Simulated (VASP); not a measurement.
# Cu3Pd (Pm-3m) in VASP: notebook

Cu3Pd is run at these levels: PBEsol; tasks: single point.

Program: VASP 6.6.1. These are calculated values, not measurements. Logs are shortened: lines on timing, memory, paths and dates and some standing lists are left out, and cuts for length are marked.

## Step 1: The cell of the first run

Symmetry: Pm-3m, No. 221, cubic system. Conventional cell: a = 3.536 Å, b = 3.536 Å, c = 3.536 Å, α = 90.00°, β = 90.00°, γ = 90.00°. Within 3.3 Å of Cu (site symmetry 4/mmm) lie 8 Cu at 2.50 Å and 4 Pd at 2.50 Å. Pd (site symmetry m-3m) has 12 Cu at 2.50 Å within 3.3 Å.

## Step 2: Single point, PBEsol

The input, INCAR:

```
SYSTEM = Cu3Pd
PREC = Accurate ; ENCUT = 520
EDIFF = 1E-6 ; ISMEAR = 1
SIGMA = 0.1 ; LREAL = .FALSE.
LASPH = .TRUE. ; NELM = 80
ALGO = Normal ; ISIF = 2
LWAVE = .FALSE. ; LCHARG = .FALSE.
GGA = PS ; NBANDS = 30
```

The input, KPOINTS:

```
Automatic mesh
0
G
  6 6 6
  0 0 0
```

The input, POSCAR:

```
Cu3Pd
1.0
    3.5360678545      0.0000000000      0.0000000000
    0.0000000000      3.5360678545      0.0000000000
    0.0000000000      0.0000000000      3.5360678545
Cu Pd
3 1
Direct
    0.0000000000      0.5000000000      0.5000000000
    0.5000000000      0.0000000000      0.5000000000
    0.5000000000      0.5000000000      0.0000000000
    0.0000000000      0.0000000000      0.0000000000
```

Potentials or basis: VASP PAW PBE potentials, release 64 (Cu, Pd).

Started as:

```sh
$ cat potpaw_PBE.64/Cu/POTCAR potpaw_PBE.64/Pd/POTCAR > POTCAR
$ mpirun -np 1 vasp_std > vasp.out
```

OUTCAR:

```text
SYSTEM = Cu3Pd
   PREC = Accurate
   ENCUT = 520
   EDIFF = 1E-6
   ISMEAR = 1
   LREAL = .FALSE.
   LASPH = .TRUE.
   NELM = 80
   ISIF = 2
   GGA = PS

 ion  position               nearest neighbor table
   1  0.000  0.500  0.500-   2 2.50   3 2.50   4 2.50   3 2.50   4 2.50   2 2.50   4 2.50   4 2.50
                             2 2.50   3 2.50   3 2.50   2 2.50
   2  0.500  0.000  0.500-   1 2.50   3 2.50   4 2.50   3 2.50   4 2.50   1 2.50   3 2.50   3 2.50
                             1 2.50   4 2.50   4 2.50   1 2.50
   3  0.500  0.500  0.000-   1 2.50   2 2.50   4 2.50   1 2.50   2 2.50   2 2.50   4 2.50   2 2.50
                             1 2.50   4 2.50   1 2.50   4 2.50
   4  0.000  0.000  0.000-   1 2.50   2 2.50   3 2.50   1 2.50   2 2.50   1 2.50   3 2.50   1 2.50
                             2 2.50   3 2.50   2 2.50   3 2.50

  LATTYP: Found a simple cubic cell.
 ALAT       =     3.5360678545

  Lattice vectors:

 A1 = (   3.5360678545,   0.0000000000,   0.0000000000)
 A2 = (   0.0000000000,   3.5360678545,   0.0000000000)
 A3 = (   0.0000000000,   0.0000000000,   3.5360678545)

Analysis of symmetry for initial positions (statically):
=====================================================================
 Subroutine PRICEL returns:
 Original cell was already a primitive cell.

 Routine SETGRP: Setting up the symmetry group for a
 simple cubic supercell.

 Subroutine GETGRP returns: Found 48 space group operations
 (whereof 48 operations were pure point group operations)
 out of a pool of 48 trial point group operations.

The static configuration has the point symmetry O_h .

Analysis of symmetry for dynamics (positions and initial velocities):
=====================================================================
 Subroutine PRICEL returns:
 Original cell was already a primitive cell.

 Routine SETGRP: Setting up the symmetry group for a
 simple cubic supercell.

 Subroutine GETGRP returns: Found 48 space group operations
 (whereof 48 operations were pure point group operations)
 out of a pool of 48 trial point group operations.

The dynamic configuration has the point symmetry O_h .

 Subroutine INISYM returns: Found 48 space group operations
 (whereof 48 operations are pure point group operations),
 and found     1 'primitive' translations

----------------------------------------------------------------------------------------

                                     Primitive cell

  volume of cell :      44.2142

  direct lattice vectors                    reciprocal lattice vectors
     3.536067855  0.000000000  0.000000000     0.282800003  0.000000000  0.000000000
     0.000000000  3.536067855  0.000000000     0.000000000  0.282800003  0.000000000
     0.000000000  0.000000000  3.536067855     0.000000000  0.000000000  0.282800003

  length of vectors
     3.536067855  3.536067855  3.536067855     0.282800003  0.282800003  0.282800003

  position of ions in fractional coordinates (direct lattice)
     0.000000000  0.500000000  0.500000000
     0.500000000  0.000000000  0.500000000
     0.500000000  0.500000000  0.000000000
     0.000000000  0.000000000  0.000000000

  ion indices of the primitive-cell ions
   primitive index   ion index
                 1           1
                 2           2
                 3           3
                 4           4

----------------------------------------------------------------------------------------

 KPOINTS: Automatic mesh

Automatic generation of k-mesh.
 Grid dimensions read from file:
 generate k-points for:    6    6    6

 Generating k-lattice:

  Cartesian coordinates                     Fractional coordinates (reciprocal lattice)
     0.047133334  0.000000000  0.000000000     0.166666667  0.000000000  0.000000000
     0.000000000  0.047133334  0.000000000     0.000000000  0.166666667  0.000000000
     0.000000000  0.000000000  0.047133334     0.000000000  0.000000000  0.166666667

  Length of vectors
     0.047133334  0.047133334  0.047133334

  Shift w.r.t. Gamma in fractional coordinates (k-lattice)
     0.000000000  0.000000000  0.000000000

 Subroutine IBZKPT returns following result:
 ===========================================

 Found     20 irreducible k-points:

 Following reciprocal coordinates:
            Coordinates               Weight
  0.000000  0.000000  0.000000      1.000000
  0.166667  0.000000  0.000000      6.000000
  0.333333  0.000000  0.000000      6.000000
  0.500000  0.000000  0.000000      3.000000
  0.166667  0.166667  0.000000     12.000000
  0.333333  0.166667  0.000000     24.000000
[... 12 lines left out ...]
  0.500000  0.500000  0.333333      6.000000
  0.500000  0.500000  0.500000      1.000000
   k-points           NKPTS =     20   k-points in BZ     NKDIM =     20   number of bands    NBANDS=     30
   number of dos      NEDOS =    301   number of ions     NIONS =      4
   total plane-waves  NPLWV =  21952
   dimension x,y,z NGX =    28 NGY =   28 NGZ =   28
   dimension x,y,z NGXF=    56 NGYF=   56 NGZF=   56
   ions per type =               3   1
   NGX,Y,Z   is equivalent  to a cutoff of  13.16, 13.16, 13.16 a.u.
   NGXF,Y,Z  is equivalent  to a cutoff of  26.33, 26.33, 26.33 a.u.
 SYSTEM =  Cu3Pd
   PREC   = accura    normal or accurate (medium, high low for compatibility)
   ISTART =      0    job   : 0-new  1-cont  2-samecut
   ICHARG =      2    charge: 1-file 2-atom 10-const
   ISPIN  =      1    spin polarized calculation?
   LNONCOLLINEAR =      F non collinear calculations
   LSORBIT =      F    spin-orbit coupling
   LASPH  =      T    aspherical Exc in radial PAW
   ENCUT  =  520.0 eV  38.22 Ry    6.18 a.u.   6.57  6.57  6.57*2*pi/ulx,y,z
   NELM   =     80;   NELMIN=  2; NELMDL= -5     # of ELM steps
   EDIFF  = 0.1E-05   stopping-criterion for ELM
   LREAL  =      F    real-space projection
   EDIFFG = 0.1E-04   stopping-criterion for IOM
   NSW    =      0    number of steps for IOM
   IBRION =     -1    ionic relax: 0-MD 1-quasi-New 2-CG
   NFREE  =      0    steps in history (QN), initial steepest desc. (CG)
   ISIF   =      2    stress and relaxation
   ISYM   =      2    0-nonsym 1-usesym 2-fastsym
   POTIM  = 0.5000    time-step for ionic-motion
   TEBEG  =    0.0;   TEEND  =   0.0 temperature during run
   PSTRESS=    0.0 pullay stress
   NELECT =      43.0000    total number of electrons
   NUPDOWN=      -1.0000    fix difference up-down
   EMIN   =  10.00;   EMAX   =-10.00  energy-range for DOS
   EFERMI =   0.00;   METHOD = LEGACY
   ISMEAR =     1;   SIGMA  =   0.10  broadening in eV -4-tet -1-fermi 0-gaus
   EFERMI_NEDOS =   21; number of points for ismear=-14 and -15
   IALGO  =     38    algorithm
   IMIX   =      4    mixing-type and parameters
     AMIX     =   0.40;   BMIX     =  1.00
     AMIX_MAG =   1.60;   BMIX_MAG =  1.00
  volume/ion in A,a.u.               =      11.05        74.59
  Fermi-wavevector in a.u.,A,eV,Ry     =   1.621973  3.065085 35.794176  2.630798
  Thomas-Fermi vector in A             =   2.715662
   LORBIT       =      0    0 simple, 1 ext, 2 COOP (PROOUT), +10 PAW based schemes
   GGA     = PS    functional components
   LHFCALC =     F    Hartree Fock is set to
   AEXX    =    0.0000 exact exchange contribution
   IVDW    =     0    specifies the selected vdW correction
   LEPSILON=     F    determine dielectric tensor
   LRPA    =     F    only Hartree local field effects (RPA)
 non-spin polarized calculation
 Methfessel and Paxton  Order N= 1 SIGMA  =   0.10
  energy-cutoff  :      520.00
  volume of cell :       44.21
 maximum number of plane-waves:      1213
 NGX is ok and might be reduce to    28
   NGX = 13   NGY = 13   NGZ = 13

 number of electron      42.9999979 magnetization

 Free energy of the ion-electron system (eV)
  ---------------------------------------------------
  ext. energy  EPLUGINS =         0.00000000
  ---------------------------------------------------
  free energy    TOTEN  =       -18.99275325 eV

  energy without entropy =      -18.99314259  energy(sigma->0) =      -18.99288303

 E-fermi :   9.7682     XC(G=0): -13.8031

 val. band max:        9.6104736103   @ k =   0.5000   0.5000   0.3333
 cond. band min:       9.8007749273   @ k =   0.5000   0.5000   0.1667
 fundamental gap:      0.1903013170
 Fermi energy:         9.7681948359

 k-point     1 :       0.0000    0.0000    0.0000
  band No.  band energies     occupation
      1       0.1035      2.00000
      2       3.6521      2.00000
      3       3.6521      2.00000
      4       4.5323      2.00000
      5       4.5323      2.00000
      6       4.5323      2.00000
[... 22 lines left out ...]
     29      22.5767      0.00000
     30      22.5767      0.00000

 k-point     2 :       0.1667    0.0000    0.0000
  band No.  band energies     occupation
      1       0.4732      2.00000
      2       3.8115      2.00000
      3       3.8322      2.00000
      4       4.6469      2.00000
      5       4.6716      2.00000
      6       4.6716      2.00000
[... 22 lines left out ...]
     29      22.1167      0.00000
     30      22.1167      0.00000

 k-point     3 :       0.3333    0.0000    0.0000
  band No.  band energies     occupation
      1       1.5183      2.00000
      2       3.8898      2.00000
      3       4.2560      2.00000
      4       4.9502      2.00000
      5       5.0801      2.00000
      6       5.0801      2.00000
[... 22 lines left out ...]
     29      21.2402      0.00000
     30      22.2360      0.00000

 k-point     4 :       0.5000    0.0000    0.0000
  band No.  band energies     occupation
      1       2.9120      2.00000
      2       2.9912      2.00000
      3       4.5185      2.00000
      4       5.2053      2.00000
      5       5.4742      2.00000
      6       5.5377      2.00000
[... 484 lines left out ...]
     29      27.4396      0.00000
     30      27.5018      0.00000

 k-point    19 :       0.5000    0.5000    0.3333
  band No.  band energies     occupation
      1       3.6435      2.00000
      2       3.7867      2.00000
      3       3.7867      2.00000
      4       4.8532      2.00000
      5       6.1779      2.00000
      6       6.4799      2.00000
[... 22 lines left out ...]
     29      28.4856      0.00000
     30      28.4864      0.00000

 k-point    20 :       0.5000    0.5000    0.5000
  band No.  band energies     occupation
      1       3.5817      2.00000
      2       3.5817      2.00000
      3       3.5817      2.00000
      4       4.7633      2.00000
      5       6.3534      2.00000
      6       6.3534      2.00000
[... 22 lines left out ...]
     29      29.9825      0.00000
     30      29.9829      0.00000

------------------------ aborting loop because EDIFF is reached ----------------------------------------

  FORCE on cell =-STRESS in cart. coord.  units (eV):
  Direction    XX          YY          ZZ          XY          YZ          ZX
  --------------------------------------------------------------------------------------
  -------------------------------------------------------------------------------------
  Total        6.2762887      6.2762887      6.2762887      0.0000000     -0.0000000      0.0000000
  in kB      227.4320803    227.4320803    227.4320803      0.0000000     -0.0000000      0.0000000
  external PRESSURE =     227.4320803 kB  Pullay stress =       0.0000000 kB

 VOLUME and BASIS-vectors are now :
 -----------------------------------------------------------------------------
  energy-cutoff  :      520.00
  volume of cell :       44.21
      direct lattice vectors                 reciprocal lattice vectors
     3.536067855  0.000000000  0.000000000     0.282800003  0.000000000  0.000000000
     0.000000000  3.536067855  0.000000000     0.000000000  0.282800003  0.000000000
     0.000000000  0.000000000  3.536067855     0.000000000  0.000000000  0.282800003

 POSITION                                       TOTAL-FORCE (eV/Angst)
 -----------------------------------------------------------------------------------
      0.00000      1.76803      1.76803         0.000000      0.000000      0.000000
      1.76803      0.00000      1.76803         0.000000      0.000000      0.000000
      1.76803      1.76803      0.00000         0.000000      0.000000      0.000000
      0.00000      0.00000      0.00000         0.000000      0.000000      0.000000
 -----------------------------------------------------------------------------------
    total drift:                                0.000000      0.000000      0.000000

  FREE ENERGIE OF THE ION-ELECTRON SYSTEM (eV)
  ---------------------------------------------------
  free  energy   TOTEN  =       -18.9927532504 eV

  energy  without entropy=      -18.9931425943  energy(sigma->0) =      -18.99288303
```

Run time: 21 s. Hardware: 1 thread of Intel Xeon Platinum 8488C (Sapphire Rapids), shared host; peak memory 0.17 GiB.

What came out:

```
Free energy : -18.9928 eV
Pressure    : 22.7 GPa
```

Levels at points of the mesh, in eV from the Fermi level:
| k point | band 17 | band 18 | band 19 | band 20 | band 21 | band 22 | band 23 | band 24 | band 25 | band 26 |
| --- | --- | --- | --- | --- | --- | --- | --- | --- | --- | --- |
| (0.00, 0.00, 0.00) | -0.90 | -0.90 | -0.39 | -0.39 | -0.39 | 1.97 | 1.97 | 1.97 | 9.12 | 9.50 |
| (0.50, 0.00, 0.00) | -2.14 | -1.83 | -1.73 | -1.34 | -1.33 | -0.42 | 7.51 | 7.51 | 7.77 | 7.77 |
| (0.50, 0.50, 0.00) | -2.18 | -2.14 | -1.83 | -1.83 | 0.07 | 0.07 | 1.31 | 1.43 | 9.98 | 11.48 |
| (0.50, 0.50, 0.50) | -0.97 | -0.97 | -0.97 | -0.81 | -0.81 | -0.49 | -0.49 | -0.49 | 5.71 | 5.71 |

Caveat: the PAW data sets were made with another functional, which shifts forces and pressure a little.

## Step 3: Single point, PBEsol

This run uses another cell than the first one, of 11.56 Å³/atom, 1.045 times its volume.

The input, INCAR:

```
PREC     = Accurate       # precision mode
ENCUT    = 520            # plane-wave cutoff, eV
EDIFF    = 1E-6           # SCF threshold, eV
ISMEAR   = 1              # smearing method
SIGMA    = 0.1            # smearing width, eV
LREAL    = False          # projectors in reciprocal space
LASPH    = True           # aspherical terms in the spheres
NELM     = 100            # most SCF steps
ALGO     = Normal         # electronic algorithm
ISIF     = 2              # what is computed and relaxed
LWAVE    = False          # write WAVECAR
LCHARG   = True           # write CHGCAR
GGA      = PS             # functional
LELF     = True           # ELF
LVHAR    = True         
NBANDS   = 30             # bands
```

The input, KPOINTS:

```
Automatic mesh
0
Gamma
  6 6 6
```

The input, POSCAR:

```
Cu3Pd
1.0
    3.5888527687      0.0000000000      0.0000000000
    0.0000000000      3.5888527687      0.0000000000
    0.0000000000      0.0000000000      3.5888527687
Cu Pd
3 1
Direct
    0.0000000000      0.5000000000      0.5000000000
    0.5000000000      0.0000000000      0.5000000000
    0.5000000000      0.5000000000      0.0000000000
    0.0000000000      0.0000000000      0.0000000000
```

Potentials or basis: VASP PAW PBE potentials, release 64 (Cu, Pd).

Started as:

```sh
$ cat potpaw_PBE.64/Cu/POTCAR potpaw_PBE.64/Pd/POTCAR > POTCAR
$ mpirun -np 1 vasp_std > vasp.out
```

Run time: 22 s. Hardware: 1 thread of Intel Xeon Platinum 8488C (Sapphire Rapids), shared host; peak memory 0.17 GiB.

Results (log left out):

```
Free energy : -19.2033 eV
Pressure    : 11.1 GPa
```

Levels at points of the mesh, in eV from the Fermi level:
```
           k point  band 17  band 18  band 19  band 20  band 21  band 22  band 23  band 24  band 25  band 26
(0.00, 0.00, 0.00)    -0.87    -0.87    -0.39    -0.39    -0.39     2.02     2.02     2.02     8.82     9.08
(0.50, 0.00, 0.00)    -2.02    -1.74    -1.64    -1.27    -1.27    -0.42     7.32     7.32     7.56     7.56
(0.50, 0.50, 0.00)    -2.06    -2.02    -1.73    -1.73     0.06     0.06     1.24     1.37     9.74    11.19
(0.50, 0.50, 0.50)    -0.93    -0.93    -0.93    -0.78    -0.78    -0.36    -0.36    -0.36     5.42     5.42
```

Caveat: the PAW data sets were made with another functional, which shifts forces and pressure a little.
